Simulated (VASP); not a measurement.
# MgMnGe (P4/nmm) in VASP: single point with PBEsol

Aim: the single point of MgMnGe with PBEsol.

Everything below comes from runs of VASP 6.6.1. Logs are shortened: lines on timing, memory, paths and dates and some standing lists are left out, and cuts for length are marked.

## 1. Starting point

Symmetry: P4/nmm, No. 129, tetragonal system. Conventional cell: a = 3.829 Å, b = 3.829 Å, c = 6.455 Å, α = 90.00°, β = 90.00°, γ = 90.00°. Around Mg (site symmetry 4mm) lie 5 Ge at 2.78 to 2.80 Å and 4 Mn at 2.87 Å. Mn (site symmetry -4m2) is surrounded by 4 Ge at 2.44 Å and 4 Mn at 2.71 Å. Around Ge (site symmetry 4mm) lie 4 Mn at 2.44 Å and 5 Mg at 2.78 to 2.80 Å.

## 2. Single point, PBEsol, collinear spin, typed start

File INCAR:

```
SYSTEM = MgMnGe
PREC     = Accurate       ! precision mode
ENCUT    = 520            ! plane-wave cutoff, eV
EDIFF    = 1E-6           ! SCF threshold, eV
ISMEAR   = 0              ! smearing method
SIGMA    = 0.1            ! smearing width, eV
LREAL    = .FALSE.        ! projectors in reciprocal space
LASPH    = .TRUE.         ! aspherical terms in the spheres
NELM     = 150            ! most SCF steps
ALGO     = Normal         ! electronic algorithm
ISIF     = 2              ! what is computed and relaxed
LWAVE    = .FALSE.        ! write WAVECAR
LCHARG   = .FALSE.        ! write CHGCAR
ISPIN    = 2              ! spin polarisation
MAGMOM   = 0 0 2.72 2.72 0 0 ! initial moments
LORBIT   = 11             ! projections on sites
LMAXMIX  = 4              ! l up to which the mixer works
GGA      = PS             ! functional
NBANDS   = 42             ! bands
```

File KPOINTS:

```
regular mesh
0
G
  6 6 4
  0 0 0
```

File POSCAR:

```
MgMnGe
1.0
    3.8287660452      0.0000000000      0.0000000000
    0.0000000000      3.8287660452      0.0000000000
    0.0000000000      0.0000000000      6.4547777707
Mg Mn Ge
2 2 2
Direct
    0.5000000000      0.0000000000      0.1687197675
    0.0000000000      0.5000000000      0.8312802325
    0.0000000000      0.0000000000      0.5000000000
    0.5000000000      0.5000000000      0.5000000000
    0.5000000000      0.0000000000      0.7354599927
    0.0000000000      0.5000000000      0.2645400073
```

Potentials or basis: VASP PAW PBE potentials, release 64 (Mg, Mn_pv, Ge_d).

Launch:

```console
cat potpaw_PBE.64/Mg/POTCAR potpaw_PBE.64/Mn_pv/POTCAR potpaw_PBE.64/Ge_d/POTCAR > POTCAR
mpirun -np 1 vasp_std > vasp.out
```

OUTCAR:

```text
SYSTEM = MgMnGe
   PREC = Accurate
   ENCUT = 520
   EDIFF = 1E-6
   ISMEAR = 0
   LREAL = .FALSE.
   LASPH = .TRUE.
   NELM = 150
   ISIF = 2
   ISPIN = 2
   LORBIT = 11
   GGA = PS

 ion  position               nearest neighbor table
   1  0.500  0.000  0.169-   6 2.78   6 2.78   6 2.78   6 2.78   5 2.80   3 2.87   3 2.87   4 2.87
                             4 2.87   2 3.47   2 3.47   2 3.47   2 3.47
   2  0.000  0.500  0.831-   5 2.78   5 2.78   5 2.78   5 2.78   6 2.80   3 2.87   4 2.87   4 2.87
                             3 2.87   1 3.47   1 3.47   1 3.47   1 3.47
   3  0.000  0.000  0.500-   5 2.44   6 2.44   6 2.44   5 2.44   4 2.71   4 2.71   4 2.71   4 2.71
                             1 2.87   2 2.87   2 2.87   1 2.87
   4  0.500  0.500  0.500-   5 2.44   6 2.44   5 2.44   6 2.44   3 2.71   3 2.71   3 2.71   3 2.71
                             2 2.87   1 2.87   2 2.87   1 2.87
   5  0.500  0.000  0.735-   3 2.44   4 2.44   4 2.44   3 2.44   2 2.78   2 2.78   2 2.78   2 2.78
                             1 2.80
   6  0.000  0.500  0.265-   3 2.44   4 2.44   3 2.44   4 2.44   1 2.78   1 2.78   1 2.78   1 2.78
                             2 2.80

  LATTYP: Found a simple tetragonal cell.
 ALAT       =     3.8287660452
 C/A-ratio  =     1.6858637207

  Lattice vectors:

 A1 = (   3.8287660452,   0.0000000000,   0.0000000000)
 A2 = (   0.0000000000,   3.8287660452,   0.0000000000)
 A3 = (   0.0000000000,   0.0000000000,   6.4547777707)

Analysis of symmetry for initial positions (statically):
=====================================================================
 Subroutine PRICEL returns:
 Original cell was already a primitive cell.

 Routine SETGRP: Setting up the symmetry group for a
 simple tetragonal supercell.

 Subroutine GETGRP returns: Found 16 space group operations
 (whereof  8 operations were pure point group operations)
 out of a pool of 16 trial point group operations.

The static configuration has the point symmetry D_2d.
 The point group associated with its full space group is D_4h.

Analysis of symmetry for dynamics (positions and initial velocities):
=====================================================================
 Subroutine PRICEL returns:
 Original cell was already a primitive cell.

 Routine SETGRP: Setting up the symmetry group for a
 simple tetragonal supercell.

 Subroutine GETGRP returns: Found 16 space group operations
 (whereof  8 operations were pure point group operations)
 out of a pool of 16 trial point group operations.

The dynamic configuration has the point symmetry D_2d.
 The point group associated with its full space group is D_4h.

Analysis of structural, dynamic, and magnetic symmetry:
=====================================================================
 Subroutine PRICEL returns:
 Original cell was already a primitive cell.

 Routine SETGRP: Setting up the symmetry group for a
 simple tetragonal supercell.

 Subroutine GETGRP returns: Found 16 space group operations
 (whereof  8 operations were pure point group operations)
 out of a pool of 16 trial point group operations.

The overall configuration has the point symmetry D_2d.
 The point group associated with its full space group is D_4h.

 Subroutine INISYM returns: Found 16 space group operations
 (whereof  8 operations are pure point group operations),
 and found     1 'primitive' translations

----------------------------------------------------------------------------------------

                                     Primitive cell

  volume of cell :      94.6235

  direct lattice vectors                    reciprocal lattice vectors
     3.828766045  0.000000000  0.000000000     0.261180753  0.000000000  0.000000000
     0.000000000  3.828766045  0.000000000     0.000000000  0.261180753  0.000000000
     0.000000000  0.000000000  6.454777771     0.000000000  0.000000000  0.154924001

  length of vectors
     3.828766045  3.828766045  6.454777771     0.261180753  0.261180753  0.154924001

  position of ions in fractional coordinates (direct lattice)
     0.500000000  0.000000000  0.168719768
     0.000000000  0.500000000  0.831280232
[... 64 lines left out ...]
  0.333333  0.000000  0.500000      4.000000
  0.500000  0.000000  0.500000      2.000000
 [... further k-points ...]
   k-points           NKPTS =     30   k-points in BZ     NKDIM =     30   number of bands    NBANDS=     42
   number of dos      NEDOS =    301   number of ions     NIONS =      6
   total plane-waves  NPLWV =  37632
   dimension x,y,z NGX =    28 NGY =   28 NGZ =   48
   dimension x,y,z NGXF=    56 NGYF=   56 NGZF=   96
   ions per type =               2   2   2
   NGX,Y,Z   is equivalent  to a cutoff of  12.16, 12.16, 12.36 a.u.
   NGXF,Y,Z  is equivalent  to a cutoff of  24.32, 24.32, 24.73 a.u.
 SYSTEM =  MgMnGe
   PREC   = accura    normal or accurate (medium, high low for compatibility)
   ISTART =      0    job   : 0-new  1-cont  2-samecut
   ICHARG =      2    charge: 1-file 2-atom 10-const
   ISPIN  =      2    spin polarized calculation?
   LNONCOLLINEAR =      F non collinear calculations
   LSORBIT =      F    spin-orbit coupling
   LASPH  =      T    aspherical Exc in radial PAW
   ENCUT  =  520.0 eV  38.22 Ry    6.18 a.u.   7.12  7.12 12.00*2*pi/ulx,y,z
   NELM   =    150;   NELMIN=  2; NELMDL= -5     # of ELM steps
   EDIFF  = 0.1E-05   stopping-criterion for ELM
   LREAL  =      F    real-space projection
   EDIFFG = 0.1E-04   stopping-criterion for IOM
   NSW    =      0    number of steps for IOM
   IBRION =     -1    ionic relax: 0-MD 1-quasi-New 2-CG
   NFREE  =      0    steps in history (QN), initial steepest desc. (CG)
   ISIF   =      2    stress and relaxation
   ISYM   =      2    0-nonsym 1-usesym 2-fastsym
   POTIM  = 0.5000    time-step for ionic-motion
   TEBEG  =    0.0;   TEEND  =   0.0 temperature during run
   PSTRESS=    0.0 pullay stress
   NELECT =      58.0000    total number of electrons
   NUPDOWN=      -1.0000    fix difference up-down
   EMIN   =  10.00;   EMAX   =-10.00  energy-range for DOS
   EFERMI =   0.00;   METHOD = LEGACY
   ISMEAR =     0;   SIGMA  =   0.10  broadening in eV -4-tet -1-fermi 0-gaus
   EFERMI_NEDOS =   21; number of points for ismear=-14 and -15
   IALGO  =     38    algorithm
   IMIX   =      4    mixing-type and parameters
     AMIX     =   0.40;   BMIX     =  1.00
     AMIX_MAG =   1.60;   BMIX_MAG =  1.00
  volume/ion in A,a.u.               =      15.77       106.43
  Fermi-wavevector in a.u.,A,eV,Ry     =   1.390650  2.627947 26.312408  1.933907
  Thomas-Fermi vector in A             =   2.514565
   LORBIT       =     11    0 simple, 1 ext, 2 COOP (PROOUT), +10 PAW based schemes
   GGA     = PS    functional components
   LHFCALC =     F    Hartree Fock is set to
   AEXX    =    0.0000 exact exchange contribution
   IVDW    =     0    specifies the selected vdW correction
   LEPSILON=     F    determine dielectric tensor
   LRPA    =     F    only Hartree local field effects (RPA)
 spin polarized calculation
 Gauss-broadening in eV      SIGMA  =   0.10
  energy-cutoff  :      520.00
  volume of cell :       94.62
 maximum number of plane-waves:      2564
   NGX = 15   NGY = 15   NGZ = 25

 number of electron      58.0000042 magnetization       3.6281032

 Free energy of the ion-electron system (eV)
  ---------------------------------------------------
  ext. energy  EPLUGINS =         0.00000000
  ---------------------------------------------------
  free energy    TOTEN  =       -34.01403829 eV

  energy without entropy =      -34.00184333  energy(sigma->0) =      -34.00794081

 E-fermi :   6.2950     XC(G=0): -11.2081

 val. band max:        6.2799026874   @ k =   0.3333   0.3333   0.5000
 cond. band min:       6.3151004892   @ k =   0.3333   0.1667   0.5000
 fundamental gap:      0.0351978018
 Fermi energy:         6.2950104376

 spin component 1

 k-point     1 :       0.0000    0.0000    0.0000
  band No.  band energies     occupation
      1     -42.2773      1.00000
      2     -42.2773      1.00000
      3     -42.2379      1.00000
      4     -42.2016      1.00000
      5     -42.1257      1.00000
      6     -42.1257      1.00000
[... 1045 lines left out ...]
     40      11.8981      0.00000
     41      13.4506      0.00000

 [... further k-points ...]

 spin component 2

 k-point     1 :       0.0000    0.0000    0.0000
  band No.  band energies     occupation
      1     -40.2331      1.00000
      2     -40.2331      1.00000
      3     -40.1710      1.00000
      4     -40.1305      1.00000
      5     -40.0673      1.00000
      6     -40.0673      1.00000
[... 1045 lines left out ...]
     40      12.0540      0.00000
     41      13.7224      0.00000

 [... further k-points ...]

 [bands above 41 left out]

------------------------ aborting loop because EDIFF is reached ----------------------------------------

  FORCE on cell =-STRESS in cart. coord.  units (eV):
  Direction    XX          YY          ZZ          XY          YZ          ZX
  --------------------------------------------------------------------------------------
  -------------------------------------------------------------------------------------
  Total       -0.1967032     -0.1967032     -0.2447290      0.0000000      0.0000000      0.0000000
  in kB       -3.3306044     -3.3306044     -4.1437834      0.0000000      0.0000000      0.0000000
  external PRESSURE =      -3.6016641 kB  Pullay stress =       0.0000000 kB

 VOLUME and BASIS-vectors are now :
 -----------------------------------------------------------------------------
  energy-cutoff  :      520.00
  volume of cell :       94.62
      direct lattice vectors                 reciprocal lattice vectors
     3.828766045  0.000000000  0.000000000     0.261180753  0.000000000  0.000000000
     0.000000000  3.828766045  0.000000000     0.000000000  0.261180753  0.000000000
     0.000000000  0.000000000  6.454777771     0.000000000  0.000000000  0.154924001

 POSITION                                       TOTAL-FORCE (eV/Angst)
 -----------------------------------------------------------------------------------
      1.91438      0.00000      1.08905         0.000000     -0.000000     -0.009668
      0.00000      1.91438      5.36573         0.000000      0.000000      0.009668
      0.00000      0.00000      3.22739         0.000000      0.000000     -0.000000
      1.91438      1.91438      3.22739        -0.000000      0.000000     -0.000000
      1.91438      0.00000      4.74723        -0.000000      0.000000      0.028166
      0.00000      1.91438      1.70755         0.000000     -0.000000     -0.028166
 -----------------------------------------------------------------------------------
    total drift:                                0.000000     -0.000000      0.000000

  FREE ENERGIE OF THE ION-ELECTRON SYSTEM (eV)
  ---------------------------------------------------
  free  energy   TOTEN  =       -34.0140382947 eV

  energy  without entropy=      -34.0018433323  energy(sigma->0) =      -34.00794081

 total charge

# of ion       s       p       d       tot
------------------------------------------
    1        0.181   0.152   0.031   0.364
    2        0.181   0.152   0.031   0.364
    3        0.321   6.305   5.187  11.812
    4        0.321   6.305   5.187  11.812
    5        1.120   1.383  10.041  12.544
    6        1.120   1.383  10.041  12.544
--------------------------------------------------
tot          3.244  15.680  30.517  49.441

 magnetization (x)

# of ion       s       p       d       tot
------------------------------------------
    1       -0.006  -0.009  -0.001  -0.017
    2       -0.006  -0.009  -0.001  -0.017
    3        0.010   0.013   1.946   1.969
    4        0.010   0.013   1.946   1.969
    5       -0.009  -0.103   0.009  -0.102
    6       -0.009  -0.103   0.009  -0.102
--------------------------------------------------
tot         -0.010  -0.197   3.907   3.700
```

Wall time 2.5 min (1 thread of AMD EPYC 7R13 (Zen 3), shared host); peak memory 0.3 GiB.

Results:

- Free energy: -34.0140 eV
- Pressure: -0.4 GPa
- Largest force: 0.028 eV/Å
- Band gap on the k mesh: none (metal or under the smearing width)
- Net moment: 3.63 μB per cell
- Site moments: Mg -0.02; Mn +1.97; Ge -0.10 μB
- Valence electrons inside the program's atomic spheres: Mg 0.36; Mn 11.81; Ge 12.54

Forces in eV/Å, atoms in the order of the input:
```
Mg   0.000  0.000 -0.010
Mg   0.000  0.000  0.010
Mn   0.000  0.000  0.000
Mn   0.000  0.000  0.000
Ge   0.000  0.000  0.028
Ge   0.000  0.000 -0.028
```

Caveat: the PAW data sets were made with another functional, which shifts forces and pressure a little.
